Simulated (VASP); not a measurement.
# BaCrF6 (R-3m) in VASP: single point with r2SCAN

Aim: the single point of BaCrF6 with r2SCAN.

Everything below comes from runs of VASP 6.6.1. Logs are shortened: lines on timing, memory, paths and dates and some standing lists are left out, and cuts for length are marked.

### Step 1. The cell of the first run

Symmetry: R-3m, No. 166, trigonal system. Conventional cell: a = 7.353 Å, b = 7.353 Å, c = 7.161 Å, α = 90.00°, β = 90.00°, γ = 120.00°. Within 3.6 Å of Ba (site symmetry -3m) lie 12 F at 2.71 to 3.01 Å and 2 Cr at 3.58 Å. Within 2.4 Å of F (site symmetry m) lie 1 Cr at 1.83 Å. Cr (site symmetry -3m) has 6 F at 1.83 Å within 2.4 Å.

### Step 2. Single point, r2SCAN

Input file POSCAR:

```
BaCrF6
1.0
    3.6763691000      2.1225513000      2.3870311300
   -3.6763691000      2.1225513000      2.3870311300
    0.0000000000     -4.2451025900      2.3870311300
Ba F Cr
1 6 1
Direct
    0.5000000000      0.5000000000      0.5000000000
    0.2600000000      0.8970000000      0.2600000000
    0.2600000000      0.2600000000      0.8970000000
    0.8970000000      0.2600000000      0.2600000000
    0.7400000000      0.1030000000      0.7400000000
    0.1030000000      0.7400000000      0.7400000000
    0.7400000000      0.7400000000      0.1030000000
    0.0000000000      0.0000000000      0.0000000000
```

Input file INCAR.step1:

```
SYSTEM = BaCrF6
PREC     = Accurate       ! precision mode
ENCUT    = 660            ! plane-wave cutoff, eV
ISMEAR   = -1             ! smearing method
SIGMA    = 0.1            ! smearing width, eV
LREAL    = .False.        ! projectors in reciprocal space
LASPH    = .True.         ! aspherical terms in the spheres
NELM     = 120            ! most SCF steps
NBANDS   = 43             ! bands
GGA      = PE             ! functional
ALGO     = Normal         ! electronic algorithm
EDIFF    = 1E-5           ! SCF threshold, eV
LWAVE    = .True.         ! write WAVECAR
LCHARG   = .False.        ! write CHGCAR
GGA_COMPAT= .False.
```

Input file INCAR.step2:

```
SYSTEM = BaCrF6
PREC     = Accurate       ! precision mode
ENCUT    = 660            ! plane-wave cutoff, eV
EDIFF    = 1E-6           ! SCF threshold, eV
ISMEAR   = -1             ! smearing method
SIGMA    = 0.1            ! smearing width, eV
LREAL    = .False.        ! projectors in reciprocal space
LASPH    = .True.         ! aspherical terms in the spheres
NELM     = 120            ! most SCF steps
ALGO     = Normal         ! electronic algorithm
ISIF     = 2              ! what is computed and relaxed
LWAVE    = .False.        ! write WAVECAR
LCHARG   = .False.        ! write CHGCAR
METAGGA  = R2SCAN         ! meta-GGA
LMIXTAU  = .True.       
NBANDS   = 43             ! bands
ISTART   = 1            
GGA_COMPAT= .False.
```

Input file KPOINTS:

```
regular mesh
0
Gamma
  5 5 5
  0 0 0
```

Potentials or basis: VASP PAW PBE potentials, release 64 (Ba_sv, F, Cr_sv).

Started as:

```sh
cat potpaw_PBE.64/Ba_sv/POTCAR potpaw_PBE.64/F/POTCAR potpaw_PBE.64/Cr_sv/POTCAR > POTCAR
cp INCAR.step1 INCAR
mpirun -np 1 vasp_std > vasp.out
cp INCAR.step2 INCAR
mpirun -np 1 vasp_std > vasp.out
```

OUTCAR:

```text
SYSTEM = BaCrF6
   PREC = Accurate
   ENCUT = 660
   EDIFF = 1E-6
   ISMEAR = -1
   LREAL = .False.
   LASPH = .True.
   NELM = 120
   ISIF = 2
   METAGGA = R2SCAN
   ISTART = 1

 ion  position               nearest neighbor table
   1  0.500  0.500  0.500-   3 2.71   7 2.71   4 2.71   5 2.71   6 2.71   2 2.71   7 3.01   3 3.01
                             6 3.01   5 3.01   2 3.01   4 3.01   8 3.58   8 3.58
   2  0.260  0.897  0.260-   8 1.83   1 2.71   1 3.01
   3  0.260  0.260  0.897-   8 1.83   1 2.71   1 3.01
   4  0.897  0.260  0.260-   8 1.83   1 2.71   1 3.01
   5  0.740  0.103  0.740-   8 1.83   1 2.71   1 3.01
   6  0.103  0.740  0.740-   8 1.83   1 2.71   1 3.01
   7  0.740  0.740  0.103-   8 1.83   1 2.71   1 3.01
   8  0.000  0.000  0.000-   3 1.83   7 1.83   4 1.83   5 1.83   6 1.83   2 1.83   1 3.58   1 3.58

  LATTYP: Found a trigonal (rhomboedric) cell.
 ALAT       =     4.8701964658
 COS(alpha) =    -0.1396582990

  Lattice vectors:

 A1 = (   3.6763691000,   2.1225513000,   2.3870311300)
 A2 = (  -3.6763691000,   2.1225513000,   2.3870311300)
 A3 = (   0.0000000000,  -4.2451025900,   2.3870311300)

Analysis of symmetry for initial positions (statically):
=====================================================================
 Subroutine PRICEL returns:
 Original cell was already a primitive cell.

 Routine SETGRP: Setting up the symmetry group for a
 trigonal (rhombohedral) supercell.

 Subroutine GETGRP returns: Found 12 space group operations
 (whereof 12 operations were pure point group operations)
 out of a pool of 12 trial point group operations.

The static configuration has the point symmetry D_3d.

Analysis of symmetry for dynamics (positions and initial velocities):
=====================================================================
 Subroutine PRICEL returns:
 Original cell was already a primitive cell.

 Routine SETGRP: Setting up the symmetry group for a
 trigonal (rhombohedral) supercell.

 Subroutine GETGRP returns: Found 12 space group operations
 (whereof 12 operations were pure point group operations)
 out of a pool of 12 trial point group operations.

The dynamic configuration has the point symmetry D_3d.

 Subroutine INISYM returns: Found 12 space group operations
 (whereof 12 operations are pure point group operations),
 and found     1 'primitive' translations

----------------------------------------------------------------------------------------

                                     Primitive cell

  volume of cell :     111.7601

  direct lattice vectors                    reciprocal lattice vectors
     3.676369100  2.122551300  2.387031130     0.136003754  0.078521856  0.139643480
    -3.676369100  2.122551300  2.387031130    -0.136003754  0.078521856  0.139643480
     0.000000000 -4.245102590  2.387031130     0.000000000 -0.157043711  0.139643480

  length of vectors
     4.870198291  4.870198291  4.870196466     0.210149957  0.210149957  0.210150015

  position of ions in fractional coordinates (direct lattice)
     0.500000000  0.500000000  0.500000000
     0.260000000  0.897000000  0.260000000
     0.260000000  0.260000000  0.897000000
     0.897000000  0.260000000  0.260000000
     0.740000000  0.103000000  0.740000000
     0.103000000  0.740000000  0.740000000
     0.740000000  0.740000000  0.103000000
     0.000000000  0.000000000  0.000000000

  ion indices of the primitive-cell ions
   primitive index   ion index
                 1           1
                 2           2
                 3           3
                 4           4
                 5           5
                 6           6
                 7           7
                 8           8

----------------------------------------------------------------------------------------

 KPOINTS: regular mesh

Automatic generation of k-mesh.
 Grid dimensions read from file:
 generate k-points for:    5    5    5

 Generating k-lattice:

  Cartesian coordinates                     Fractional coordinates (reciprocal lattice)
     0.027200751  0.015704371  0.027928696     0.200000000  0.000000000  0.000000000
    -0.027200751  0.015704371  0.027928696     0.000000000  0.200000000  0.000000000
     0.000000000 -0.031408742  0.027928696     0.000000000  0.000000000  0.200000000

  Length of vectors
     0.042029991  0.042029991  0.042030003

  Shift w.r.t. Gamma in fractional coordinates (k-lattice)
     0.000000000  0.000000000  0.000000000

 Subroutine IBZKPT returns following result:
 ===========================================

 Found     19 irreducible k-points:

 Following reciprocal coordinates:
            Coordinates               Weight
  0.000000  0.000000  0.000000      1.000000
  0.200000  0.000000  0.000000      6.000000
  0.400000  0.000000  0.000000      6.000000
  0.200000  0.200000  0.000000      6.000000
  0.400000  0.200000  0.000000     12.000000
 -0.400000  0.200000 -0.000000     12.000000
[... 11 lines left out ...]
  0.400000  0.400000  0.400000      2.000000
 -0.400000  0.400000  0.400000      6.000000
   k-points           NKPTS =     19   k-points in BZ     NKDIM =     19   number of bands    NBANDS=     43
   number of dos      NEDOS =    301   number of ions     NIONS =      8
   total plane-waves  NPLWV =  74088
   dimension x,y,z NGX =    42 NGY =   42 NGZ =   42
   dimension x,y,z NGXF=    84 NGYF=   84 NGZF=   84
   ions per type =               1   6   1
   NGX,Y,Z   is equivalent  to a cutoff of  14.34, 14.34, 14.34 a.u.
   NGXF,Y,Z  is equivalent  to a cutoff of  28.67, 28.67, 28.67 a.u.
 SYSTEM =  BaCrF6
   PREC   = accura    normal or accurate (medium, high low for compatibility)
   ISTART =      1    job   : 0-new  1-cont  2-samecut
   ICHARG =      0    charge: 1-file 2-atom 10-const
   ISPIN  =      1    spin polarized calculation?
   LNONCOLLINEAR =      F non collinear calculations
   LSORBIT =      F    spin-orbit coupling
   LASPH  =      T    aspherical Exc in radial PAW
   ENCUT  =  660.0 eV  48.51 Ry    6.96 a.u.  10.20 10.20 10.20*2*pi/ulx,y,z
   NELM   =    120;   NELMIN=  2; NELMDL=  0     # of ELM steps
   EDIFF  = 0.1E-05   stopping-criterion for ELM
   LREAL  =      F    real-space projection
   EDIFFG = 0.1E-04   stopping-criterion for IOM
   NSW    =      0    number of steps for IOM
   IBRION =     -1    ionic relax: 0-MD 1-quasi-New 2-CG
   NFREE  =      0    steps in history (QN), initial steepest desc. (CG)
   ISIF   =      2    stress and relaxation
   ISYM   =      2    0-nonsym 1-usesym 2-fastsym
   POTIM  = 0.5000    time-step for ionic-motion
   TEBEG  =    0.0;   TEEND  =   0.0 temperature during run
   PSTRESS=    0.0 pullay stress
   NELECT =      66.0000    total number of electrons
   NUPDOWN=      -1.0000    fix difference up-down
   EMIN   =  10.00;   EMAX   =-10.00  energy-range for DOS
   EFERMI =   0.00;   METHOD = LEGACY
   ISMEAR =    -1;   SIGMA  =   0.10  broadening in eV -4-tet -1-fermi 0-gaus
   EFERMI_NEDOS =   21; number of points for ismear=-14 and -15
   IALGO  =     38    algorithm
   IMIX   =      4    mixing-type and parameters
     AMIX     =   0.40;   BMIX     =  1.00
     AMIX_MAG =   1.60;   BMIX_MAG =  1.00
  volume/ion in A,a.u.               =      13.97        94.27
  Fermi-wavevector in a.u.,A,eV,Ry     =   1.373496  2.595530 25.667256  1.886490
  Thomas-Fermi vector in A             =   2.499007
   LORBIT       =      0    0 simple, 1 ext, 2 COOP (PROOUT), +10 PAW based schemes
   METAGGA = R2SCAN    functional components
   LHFCALC =     F    Hartree Fock is set to
   AEXX    =    0.0000 exact exchange contribution
   IVDW    =     0    specifies the selected vdW correction
   LEPSILON=     F    determine dielectric tensor
   LRPA    =     F    only Hartree local field effects (RPA)
 non-spin polarized calculation
  energy-cutoff  :      660.00
  volume of cell :      111.76
 maximum number of plane-waves:      4343
 NGX is ok and might be reduce to    42
   NGX = 21   NGY = 21   NGZ = 21

 number of electron      65.9999984 magnetization

 Free energy of the ion-electron system (eV)
  ---------------------------------------------------
  ext. energy  EPLUGINS =         0.00000000
  ---------------------------------------------------
  free energy    TOTEN  =       -85.58637897 eV

  energy without entropy =      -85.23719027  energy(sigma->0) =      -85.41178462

 E-fermi :   1.5040     XC(G=0): -10.1999

 val. band max:        1.5031707651   @ k =  -0.2000   0.4000   0.2000
 cond. band min:       1.5072934580   @ k =  -0.4000   0.2000  -0.0000
 fundamental gap:      0.0041226929
 Fermi energy:         1.5040335192

 k-point     1 :       0.0000    0.0000    0.0000
  band No.  band energies     occupation
      1     -74.7970      2.00000
      2     -44.9972      2.00000
      3     -44.9971      2.00000
      4     -44.7102      2.00000
      5     -25.4860      2.00000
      6     -23.4001      2.00000
[... 35 lines left out ...]
     42       9.8318      0.00000
     43       9.9109      0.00000

 k-point     2 :       0.2000    0.0000    0.0000
  band No.  band energies     occupation
      1     -74.7970      2.00000
      2     -44.9971      2.00000
      3     -44.9971      2.00000
      4     -44.7101      2.00000
      5     -25.4631      2.00000
      6     -23.4292      2.00000
[... 35 lines left out ...]
     42       9.7041      0.00000
     43       9.8929      0.00000

 k-point     3 :       0.4000    0.0000    0.0000
  band No.  band energies     occupation
      1     -74.7970      2.00000
      2     -44.9972      2.00000
      3     -44.9970      2.00000
      4     -44.7101      2.00000
      5     -25.4245      2.00000
      6     -23.4829      2.00000
[... 689 lines left out ...]
      6     -23.3141      2.00000
[... 35 lines left out ...]
     42       9.7647      0.00000
     43      12.7929      0.00000

 k-point    19 :      -0.4000    0.4000    0.4000
  band No.  band energies     occupation
      1     -74.7970      2.00000
      2     -44.9972      2.00000
      3     -44.9972      2.00000
      4     -44.7102      2.00000
      5     -25.3538      2.00000
      6     -23.3277      2.00000
[... 35 lines left out ...]
     42       9.8064      0.00000
     43      12.0144      0.00000

------------------------ aborting loop because EDIFF is reached ----------------------------------------

  FORCE on cell =-STRESS in cart. coord.  units (eV):
  Direction    XX          YY          ZZ          XY          YZ          ZX
  --------------------------------------------------------------------------------------
  -------------------------------------------------------------------------------------
  Total       -2.1455198     -2.1455170      0.6899257      0.0000000      0.0000000      0.0000000
  in kB      -30.7578857    -30.7578454      9.8906833      0.0000000      0.0000000      0.0000000
  external PRESSURE =     -17.2083493 kB  Pullay stress =       0.0000000 kB

 VOLUME and BASIS-vectors are now :
 -----------------------------------------------------------------------------
  energy-cutoff  :      660.00
  volume of cell :      111.76
      direct lattice vectors                 reciprocal lattice vectors
     3.676369100  2.122551300  2.387031130     0.136003754  0.078521856  0.139643480
    -3.676369100  2.122551300  2.387031130    -0.136003754  0.078521856  0.139643480
     0.000000000 -4.245102590  2.387031130     0.000000000 -0.157043711  0.139643480

 POSITION                                       TOTAL-FORCE (eV/Angst)
 -----------------------------------------------------------------------------------
      0.00000      0.00000      3.58055        -0.000000     -0.000000      0.000000
     -2.34185      1.35207      3.38242        -0.610852      0.352676      0.344022
      0.00000     -2.70413      3.38242        -0.000000     -0.705351      0.344022
      2.34185      1.35207      3.38242         0.610852      0.352676      0.344022
      2.34185     -1.35207      3.77867         0.610852     -0.352676     -0.344022
     -2.34185     -1.35207      3.77867        -0.610852     -0.352676     -0.344022
      0.00000      2.70413      3.77867        -0.000000      0.705351     -0.344022
      0.00000      0.00000      0.00000        -0.000000     -0.000000      0.000000
 -----------------------------------------------------------------------------------
    total drift:                               -0.000000      0.000000     -0.000000

  FREE ENERGIE OF THE ION-ELECTRON SYSTEM (eV)
  ---------------------------------------------------
  free  energy   TOTEN  =       -85.5863789739 eV

  energy  without entropy=      -85.2371902673  energy(sigma->0) =      -85.41178462
```

It took 9.3 min on 1 thread of AMD EPYC 7R13 (Zen 3), shared host; peak memory 0.32 GiB.

Results:

```
Free energy            : -85.5864 eV
Pressure               : -1.7 GPa
Largest force          : 0.785 eV/Å
Band gap on the k mesh : zero (bands 33 and 34 overlap by 0.04 eV)
```

Forces in eV/Å, atoms in the order of the input:
```
Ba   0.000  0.000  0.000
F   -0.611  0.353  0.344
F    0.000 -0.705  0.344
F    0.611  0.353  0.344
F    0.611 -0.353 -0.344
F   -0.611 -0.353 -0.344
F    0.000  0.705 -0.344
Cr   0.000  0.000  0.000
```

Caveat: the PAW data sets were made with another functional, which shifts forces and pressure a little; spin-orbit coupling is left out, which moves the levels of the heavy elements; the run has no spin polarisation; semilocal functionals often make such compounds metallic where correlation or magnetic order opens a gap, which also shifts bond lengths. Spin polarisation is off, so any magnetic state and its effect on volume and gap are missing.
